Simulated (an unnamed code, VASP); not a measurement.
**K2S in two plane-wave programs**

Wanted: the spread between two codes on one cell, functional and k mesh. The cell comes out of the VASP series on this material, whose earlier steps may have relaxed, scaled or displaced it; both programs get it as it stands.

Program: the unnamed code. Level of theory: plane waves, with VASP 6.6.1 beside it; relaxation of cell and atoms at LDA and relaxation of cell and atoms at PBEsol with D3(BJ). Results are calculated unless marked as measured.

**1. Starting point**

The structure is cubic, space group Fm-3m (No. 225). Conventional cell: a = 7.198 Å, b = 7.198 Å, c = 7.198 Å, α = 90.00°, β = 90.00°, γ = 90.00°. Nearest to K lie 4 S at 3.12 Å. S has 8 K at 3.12 Å nearest. Farther neighbours and most contacts between anions are not listed.

Structure file:

```cif
data_structure
_symmetry_space_group_name_H-M 'Fm-3m'
_symmetry_Int_Tables_number 225
_cell_length_a 7.1979
_cell_length_b 7.1979
_cell_length_c 7.1979
_cell_angle_alpha 90.000
_cell_angle_beta 90.000
_cell_angle_gamma 90.000
_cell_volume 372.92
loop_
_atom_site_label
_atom_site_type_symbol
_atom_site_symmetry_multiplicity
_atom_site_Wyckoff_symbol
_atom_site_fract_x
_atom_site_fract_y
_atom_site_fract_z
_atom_site_occupancy
K1 K 8 c 0.25000 0.25000 0.75000 1
S1 S 4 a 0.00000 0.00000 0.00000 1
```

**2. The unnamed code: relaxation of cell and atoms, LDA**

The unnamed code runs on its default PAW (the set named soft_2) files.

The relaxed volume is the usual yardstick between codes: its relative difference is about their pressure difference at one cell divided by the bulk modulus.

input.yaml reads:

```yaml
crystal:
  lattice:
    - [0.0, 3.598956081, 3.598956081]
    - [3.598956081, 0.0, 3.598956081]
    - [3.598956081, 3.598956081, 0.0]
  atoms:
    - { symbol: K, position: [0.75, 0.75, 0.75] }
    - { symbol: K, position: [0.25, 0.25, 0.25] }
    - { symbol: S, position: [0.0, 0.0, 0.0] }
hamiltonian:
  xc: lda
  pseudopotentials: { kind: paw }
kpoints:
  mp_grid: { grid: [6, 6, 6] }
scf:
  occupations: { method: gaussian, width: 0.03 }
relax:
  f_tol: 0.01
  max_steps: 60
  cell: { stress_tol: 0.05 }
output:
  forces: true
  stress: true
```

Launch:

```
dft run input.yaml --threads 4 --pin off --max-ram 9216MiB --backend cpu --events-out ev --progress --plain --runs-dir out
```

Numbers of over 12 decimals in the logs are rounded to 6 here.

The program printed:

```text
Engine: dft, aarch64-unknown-linux-gnu
Pseudopotentials: kind: paw
Pseudopotential: K, paw, valence charge 9, recommended cutoff 420 eV (normal), K.paw
Pseudopotential: S, paw, valence charge 6, recommended cutoff 420 eV (normal), S.paw
Functional definition: SPW92
  exchange = slater_x
  correlation = pw_c
Crystal: 3 atoms, lattice volume = 93.231 Å³
Basis set: ecut = 420 eV, 1837 PW (Γ)
Bands: 16, of which v1, the nominal top of the filled ones, is band 12 counted from 1 (11 counted from 0)
Symmetry: 48 space group operations
Space group: Fm-3m (ITA 225), of the structure as read, at distance tolerance 4.5e-5 Å
k-points: 16 of 216
Non-local potential: K, projectors of the file, l = 0: 3, l = 1: 2, l = 2: 2
Non-local potential: S, projectors of the file, l = 0: 2, l = 1: 2, l = 2: 2
PAW form: soft (Blöchl's): semilocal exchange-correlation on the pseudo side does not see the compensation charge
PAW frozen core: K, regenerated for the run's functional, and the local potential with it (the file was generated under x = pbe(κ = 0.804, μ = 0.219515), c = pbe(β = 0.066725))
PAW frozen core: S, regenerated for the run's functional, and the local potential with it (the file was generated under x = pbe(κ = 0.804, μ = 0.219515), c = pbe(β = 0.066725))
PAW one-centre angular grid: K, 110 points (default); XC on 64 Gauss nodes
PAW one-centre angular grid: S, 110 points (default); XC on 64 Gauss nodes
Initial density: superposition of atomic densities (neutral atoms: chi_scale 0, normalization atom), corrected by the library's trained network
Initial wavefunctions: pseudopotential atomic-orbital guess
Functional: x = slater, c = lda
SCF iter   1: F=—  HF=-3865.454172 eV  |F-HF|=—  |Δ(HF+E_count)|=         —  Δρ=5.47e-3  dr2=2.66e-2  ethr=1.77e-3  ⟨swp⟩=6.3  Hψ=1440  notcnv=0
preconditioner: auto → none  [insulator: Δε(μ)=2.204 eV  Ē_g=13.774 eV  σ=0.030 eV  W_gap=1.00  n_scr=14 (ndim 8)  ℏωp=17.2 eV  f_vac=0.125  D(μ)=0.00/eV (n_scr^D=0)  ε∞_Penn≈2.6]
SCF iter   2: F=—  HF=-3865.444969 eV  |F-HF|=—  |Δ(HF+E_count)|=   9.20e-3  Δρ=2.67e-3  dr2=3.24e-3  ethr=1.11e-4  ⟨swp⟩=2.6  Hψ=564  notcnv=0
SCF iter   3: F=—  HF=-3865.444010 eV  |F-HF|=—  |Δ(HF+E_count)|=   9.59e-4  Δρ=1.16e-3  dr2=8.53e-4  ethr=1.35e-5  ⟨swp⟩=2.0  Hψ=320  notcnv=0
SCF iter   4: F=—  HF=-3865.443765 eV  |F-HF|=—  |Δ(HF+E_count)|=   2.45e-4  Δρ=1.48e-4  dr2=1.57e-5  ethr=3.55e-6  ⟨swp⟩=2.0  Hψ=302  notcnv=0
SCF iter   5: F=—  HF=-3865.443763 eV  |F-HF|=—  |Δ(HF+E_count)|=   2.08e-6  Δρ=1.79e-5  dr2=1.74e-7  ethr=6.56e-8  ⟨swp⟩=2.1  Hψ=328  notcnv=0
SCF iter   6: F=-3865.443763 eV  HF=-3865.443763 eV  |F-HF|=3.07e-9  |Δ(HF+E_count)|=   8.58e-8  Δρ=2.10e-6  dr2=5.06e-9  ethr=4.17e-10  ⟨swp⟩=4.0  Hψ=887  notcnv=0
SCF 1 converged in 6 iterations: F = -3865.443763 eV  dr2 = 5.06e-9
  greatest PAW one-centre occupation: 0.985 electrons in one spin orbital (limit 2), on the K atom at site 1 (counted from 0), in its partial waves of l = 0
relax step   1: F+E_penalty+E_count = -3865.44376310 eV  Δ(F+E_penalty+E_count) = +0.000e0 eV  max|allowed force component| = 1.388e-17 eV/Å  Δτ_max = 0.0000 Å  P = -0.074 GPa  Ω = 93.231 Å³  (6 SCF iters, dr2 threshold 1.00e-7 eV, accepted)
[...]
relax step   2: F+E_penalty+E_count = -3865.44382870 eV  Δ(F+E_penalty+E_count) = -6.560e-5 eV  max|allowed force component| = 4.318e-17 eV/Å  Δτ_max = 0.0000 Å  P = -0.026 GPa  Ω = 93.038 Å³  energy of the carried Pulay correction = +5.673e-6 eV  (5 SCF iters, dr2 threshold 1.37e-8 eV, accepted)
[...]
relax step   3: F+E_penalty+E_count = -3865.44382186 eV  Δ(F+E_penalty+E_count) = +6.835e-6 eV  max|allowed force component| = 6.476e-17 eV/Å  Δτ_max = 0.0000 Å  P = -0.026 GPa  Ω = 93.038 Å³  stress off target by 2.57e-2 GPa  SCF on the basis re-selected at this cell (its energy is not comparable with the rows above)  (4 SCF iters)
basis re-selected at this cell: Δ(F+E_penalty+E_count) = +6.835e-6 eV, ΔP = -0.000 GPa vs the last step (what re-selecting the basis moved, of the pressure what is left beyond the Pulay correction that the steps carried, after the strain that the cell walked since its last selection, with what the two solves' SCF thresholds leave and, on support functions, any second-order correction that the steps lacked; it is no m [...]
SCF converged after 4 iterations
Free energy (F): -3865.443822 eV
Harris-Foulkes:  -3865.443822 eV  (|F-HF|=3.64e-12)
Internal energy: -3865.443822 eV  (E = F + TS)
E sigma→0 (E₀):  -3865.443822 eV
Fermi energy:    4.052744 eV
--- Per-component energies (eV) ---
  E_band       = -215.072208
  E_kinetic    = 616.324810
  E_local      = -1324.085299  (includes V_loc(G=0)·N_el)
  E_nonlocal   = 60.426000
  E_hartree    = 457.644888
  E_xc         = -363.367011
  E_vxc        = -416.325219  (∫ρ·V_xc dr)
  E_paw        = -2054.296832  (= ΣΔE_a)
  E_vpaw       = -66.702244  (= ΣTr[D̂ρ^β])
  E_aug_tail   = -0.000005  (compensation charges beyond the density's cutoff)
  E_ewald      = -1258.758571
  E_core_change = 0.668197  (= ΣΔE_core)
  E_smearing   = -0.000000  (= −TS)
  E_closure    = 0.000000  (closes the sum)
  Σ components = -3865.443822   (vs F -3865.443822, Δ=0.00e0)
--- Forces (eV/Å), atoms counted from 1 ---
  atom   1  K      0.00000000     0.00000000     0.00000000
  atom   2  K     -0.00000000    -0.00000000    -0.00000000
  atom   3  S     -0.00000000     0.00000000    -0.00000000
  max |Σ_I F_I| component: 2.78e-17 eV/Å
--- Stress (GPa, compression-positive) ---
       -0.025732      -0.000000      -0.000000
       -0.000000      -0.025732      -0.000000
       -0.000000      -0.000000      -0.025732
  P = ⅓ Tr σ = -0.0257 GPa (-0.257 kbar)
--- Relaxed structure (2 steps of the walk, 2 accepted, 1 SCFs on fresh bases) ---
  F+E_penalty+E_count = -3865.44382186 eV   max|allowed force component| = 6.476e-17 eV/Å   (the final SCF, on the basis selected at the relaxed cell)
  cell:  # Å, volume = 93.0383 Å³
    - [0, 3.596477, 3.596477]
    - [3.596477, 0, 3.596477]
    - [3.596477, 3.596477, 0]
  atoms:
    - { symbol: K, position: [0.75, 0.75, 0.75] }
    - { symbol: K, position: [0.25, 0.25, 0.25] }
    - { symbol: S, position: [0, 0, 0] }
```

The job ended after 1 s (4 threads of Arm Neoverse V2, shared host; peak memory 0.34 GiB).

**3. VASP: relaxation of cell and atoms, LDA**

The same cell, functional (in two slightly different forms), mesh and smearing now go to VASP, with its own data sets and cutoff.

Lines of VASP's logs that name or quote its potential files are left out.

INCAR reads:

```
SYSTEM = K2S
PREC = Accurate
ENCUT = 450
EDIFF = 1E-06
NELM = 100
ISMEAR = 0
SIGMA = 0.03
LREAL = .FALSE.
ALGO = Normal
GGA = CA
NBANDS = 18
LORBIT = 11
LWAVE = .FALSE.
LCHARG = .FALSE.
KPAR = 4
IBRION = 2
NSW = 50
ISIF = 3
EDIFFG = -0.006
```

POSCAR reads:

```
K2S
1.0
    0.0000000000      3.5989560810      3.5989560810
    3.5989560810      0.0000000000      3.5989560810
    3.5989560810      3.5989560810      0.0000000000
K S
2 1
Direct
    0.7500000000      0.7500000000      0.7500000000
    0.2500000000      0.2500000000      0.2500000000
    0.0000000000      0.0000000000      0.0000000000
```

KPOINTS reads:

```
Automatic mesh
0
Gamma
6 6 6
0 0 0
```

The projector-augmented-wave data sets are K_sv and S (LDA family, release 64).

Launch:

```
mpirun -np 4 vasp_std
```

The program printed:

```text
[banner, memory and clock lines left out]
running    4 mpi-ranks, on    1 nodes
 distrk:  each k-point on    1 cores,    4 groups
 distr:  one band on    1 cores,    1 groups

 POSCAR found type information on POSCAR K S
 POSCAR found :  2 types and       3 ions
 LDA part: xc-table for (Slater(with rela. corr.)+CA(PZ))
 , standard interpolation
 POSCAR, INCAR and KPOINTS ok, starting setup
 FFT: planning ... GRIDC
 FFT: planning ... GRID_SOFT
 FFT: planning ... GRID
 WAVECAR not read
 entering main loop
       N       E                     dE             d eps       ncg     rms          rms(c)
DAV:   1     0.149888613668E+03    0.14989E+03   -0.10052E+04   576   0.104E+03
DAV:   2     0.735614965984E+00   -0.14915E+03   -0.14523E+03   640   0.325E+02
DAV:   3    -0.115099102469E+02   -0.12246E+02   -0.12209E+02  1062   0.683E+01
DAV:   4    -0.117870188420E+02   -0.27711E+00   -0.27696E+00   838   0.975E+00
DAV:   5    -0.117979588170E+02   -0.10940E-01   -0.10939E-01   918   0.134E+00    0.603E+00
DAV:   6    -0.105133376401E+02    0.12846E+01   -0.37387E+00   714   0.815E+00    0.527E+00
DAV:   7    -0.104217239413E+02    0.91614E-01   -0.89978E-01   726   0.341E+00    0.410E+00
DAV:   8    -0.104320287967E+02   -0.10305E-01   -0.37704E-01   624   0.263E+00    0.176E+00
DAV:   9    -0.104051203723E+02    0.26908E-01   -0.14104E-01   644   0.130E+00    0.531E-01
DAV:  10    -0.104068065840E+02   -0.16862E-02   -0.74580E-03   732   0.401E-01    0.140E-01
DAV:  11    -0.104067504223E+02    0.56162E-04   -0.11397E-03   734   0.118E-01    0.150E-01
DAV:  12    -0.104067707019E+02   -0.20280E-04   -0.10652E-04   782   0.437E-02    0.915E-02
DAV:  13    -0.104067727754E+02   -0.20735E-05   -0.42509E-05   864   0.322E-02    0.684E-03
DAV:  14    -0.104067731613E+02   -0.38591E-06   -0.18820E-06   612   0.111E-02
   1 F= -.10406773E+02 E0= -.10406773E+02  d E =-.104068E+02
 curvature:   0.00 expect dE= 0.000E+00 dE for cont linesearch  0.000E+00
 trial: gam= 0.00000 g(F)=  0.220E-51 g(S)=  0.558E-05 ort = 0.000E+00 (trialstep = 0.100E+01)
 search vector abs. value=  0.558E-05
 reached required accuracy - stopping structural energy minimisation
```

Hardware: 4 MPI ranks of AMD EPYC 7R43 (Zen 3), shared host.

OUTCAR, selected parts (step 3):

```text
ion  position               nearest neighbor table
   1  0.750  0.750  0.750-   3 3.12   3 3.12   3 3.12   3 3.12   2 3.60   2 3.60   2 3.60   2 3.60
                             2 3.60   2 3.60
   2  0.250  0.250  0.250-   3 3.12   3 3.12   3 3.12   3 3.12   1 3.60   1 3.60   1 3.60   1 3.60
                             1 3.60   1 3.60
   3  0.000  0.000  0.000-   1 3.12   1 3.12   1 3.12   2 3.12   2 3.12   2 3.12   2 3.12   1 3.12

  LATTYP: Found a face centered cubic cell.
 ALAT       =     7.1979121620

 Subroutine GETGRP returns: Found 48 space group operations
 (whereof 48 operations were pure point group operations)

The static configuration has the point symmetry O_h .

 Found     16 irreducible k-points:

   k-points           NKPTS =     16   k-points in BZ     NKDIM =     16   number of bands    NBANDS=     18

   dimension x,y,z NGX =    36 NGY =   36 NGZ =   36
   dimension x,y,z NGXF=    72 NGYF=   72 NGZF=   72

   ENCUT  =  450.0 eV  33.07 Ry    5.75 a.u.   8.80  8.80  8.80*2*pi/ulx,y,z

   NELECT =      24.0000    total number of electrons

 k-points in reciprocal lattice and weights: Automatic mesh
   0.00000000  0.00000000  0.00000000       0.005
   0.16666667  0.00000000  0.00000000       0.037
   0.33333333  0.00000000  0.00000000       0.037
   0.50000000  0.00000000  0.00000000       0.019
   0.16666667  0.16666667  0.00000000       0.028
   0.33333333  0.16666667  0.00000000       0.111
   0.50000000  0.16666667  0.00000000       0.111
  -0.33333333  0.16666667  0.00000000       0.111
  -0.16666667  0.16666667  0.00000000       0.056
[...]
-0.33333333  0.33333333  0.16666667       0.111
  -0.33333333  0.50000000  0.16666667       0.056

 average (electrostatic) potential at core
       1 -35.8643       2 -35.8643       3 -89.4069

 E-fermi :  -0.1188

 k-point     1 :       0.0000    0.0000    0.0000
  band No.  band energies     occupation
    ...
      8     -12.5406      2.00000
      9      -9.9522      2.00000
     10      -0.6134      2.00000
     11      -0.6134      2.00000
     12      -0.6134      2.00000
     13       1.9965      0.00000
     14       4.9434      0.00000
     15       4.9434      0.00000
     16       7.2565      0.00000
     17       7.2565      0.00000
    ...

 k-point     2 :       0.1667    0.0000    0.0000
  band No.  band energies     occupation
    ...
      8     -12.5652      2.00000
      9      -9.8685      2.00000
     10      -0.8024      2.00000
     11      -0.5676      2.00000
     12      -0.5676      2.00000
     13       2.5998      0.00000
     14       5.0079      0.00000
     15       5.0079      0.00000
     16       6.6330      0.00000
     17       7.3815      0.00000
    ...

 k-point     3 :       0.3333    0.0000    0.0000
  band No.  band energies     occupation
    ...
      8     -12.6298      2.00000
      9      -9.7176      2.00000
     10      -0.9896      2.00000
     11      -0.4745      2.00000
     12      -0.4745      2.00000
     13       3.6582      0.00000
     14       5.2279      0.00000
     15       5.2279      0.00000
     16       5.6734      0.00000
     17       7.2867      0.00000
    ...

  Total        0.0107570      0.0107570      0.0107570     -0.0000000      0.0000000      0.0000000
  in kB        0.1848588      0.1848588      0.1848588     -0.0000000      0.0000000      0.0000000
  external PRESSURE =       0.1848588 kB  Pullay stress =       0.0000000 kB

  energy-cutoff  :      450.00
  volume of cell :       93.23
      direct lattice vectors                 reciprocal lattice vectors
     0.000000000  3.598956081  3.598956081    -0.138929175  0.138929175  0.138929175
     3.598956081  0.000000000  3.598956081     0.138929175 -0.138929175  0.138929175
     3.598956081  3.598956081  0.000000000     0.138929175  0.138929175 -0.138929175

 POSITION                                       TOTAL-FORCE (eV/Angst)
 -----------------------------------------------------------------------------------
      5.39843      5.39843      5.39843         0.000000      0.000000      0.000000
      1.79948      1.79948      1.79948        -0.000000     -0.000000     -0.000000
      0.00000      0.00000      0.00000        -0.000000     -0.000000     -0.000000
 -----------------------------------------------------------------------------------
    total drift:                                0.000000      0.000000      0.000000

  FREE ENERGIE OF THE ION-ELECTRON SYSTEM (eV)
  ---------------------------------------------------
  free  energy   TOTEN  =       -10.4067731613 eV

  energy  without entropy=      -10.4067731613  energy(sigma->0) =      -10.40677316

 reached required accuracy - stopping structural energy minimisation

 total charge
# of ion       s       p       d       tot
------------------------------------------
    1        1.968   5.560   0.044   7.572
    2        1.968   5.560   0.044   7.572
    3        1.316   2.402   0.000   3.717
--------------------------------------------------
tot          5.252  13.522   0.087  18.861

[... 3 further parts left out ...]
```

CONTCAR:

```
K2S
   1.00000000000000
     0.0000000000000000    3.5989560809999999    3.5989560809999999
     3.5989560809999999    0.0000000000000000    3.5989560809999999
     3.5989560809999999    3.5989560809999999    0.0000000000000000
  K               S
     2     1
Direct
     0.7500000000000000    0.7500000000000000    0.7500000000000000
     0.2500000000000000    0.2500000000000000    0.2500000000000000
     0.0000000000000000    0.0000000000000000    0.0000000000000000
```

**4. Comparison**

Known differences besides the PAW data sets themselves: the two LDA forms differ slightly; both relaxations stop at a tolerance, which leaves soft axes loose, and VASP keeps its plane-wave basis; the cutoff is 420 eV in the unnamed code and 450 eV in VASP; the unnamed code makes its cores anew for this functional, VASP keeps those of its LDA data sets; the unnamed code adds a Pulay correction to the stress that steers its cell, VASP none. Total energies have different zeros and are not compared.

Compared:

```csv
quantity,unnamed code,VASP,difference
volume (Å³),93.04,93.23,-0.21 %
"edge a after relaxation, in the typed setting (Å)",5.086,5.090,-0.07 %
```

The walks stopped with -0.03 GPa left in the unnamed code and 0.02 GPa in VASP; each walk ends within a tolerance, so the volume difference is uncertain by about these residues over the bulk modulus, most in soft cells.

(Part 1 of 2 ends here.)

[Lines on the potential files, build, host, timing and source positions are cut from VASP's logs without a mark.]

[Logs are printed without paths, hosts, clocks, repeated set-up lines and the standing remarks that a program may print on its own settings, such as how far it seeks lower states.]

[Hosts, paths, dates, database ids (printed as entryN), source tags and the programs' standing remarks are cut or masked in the printed files.]
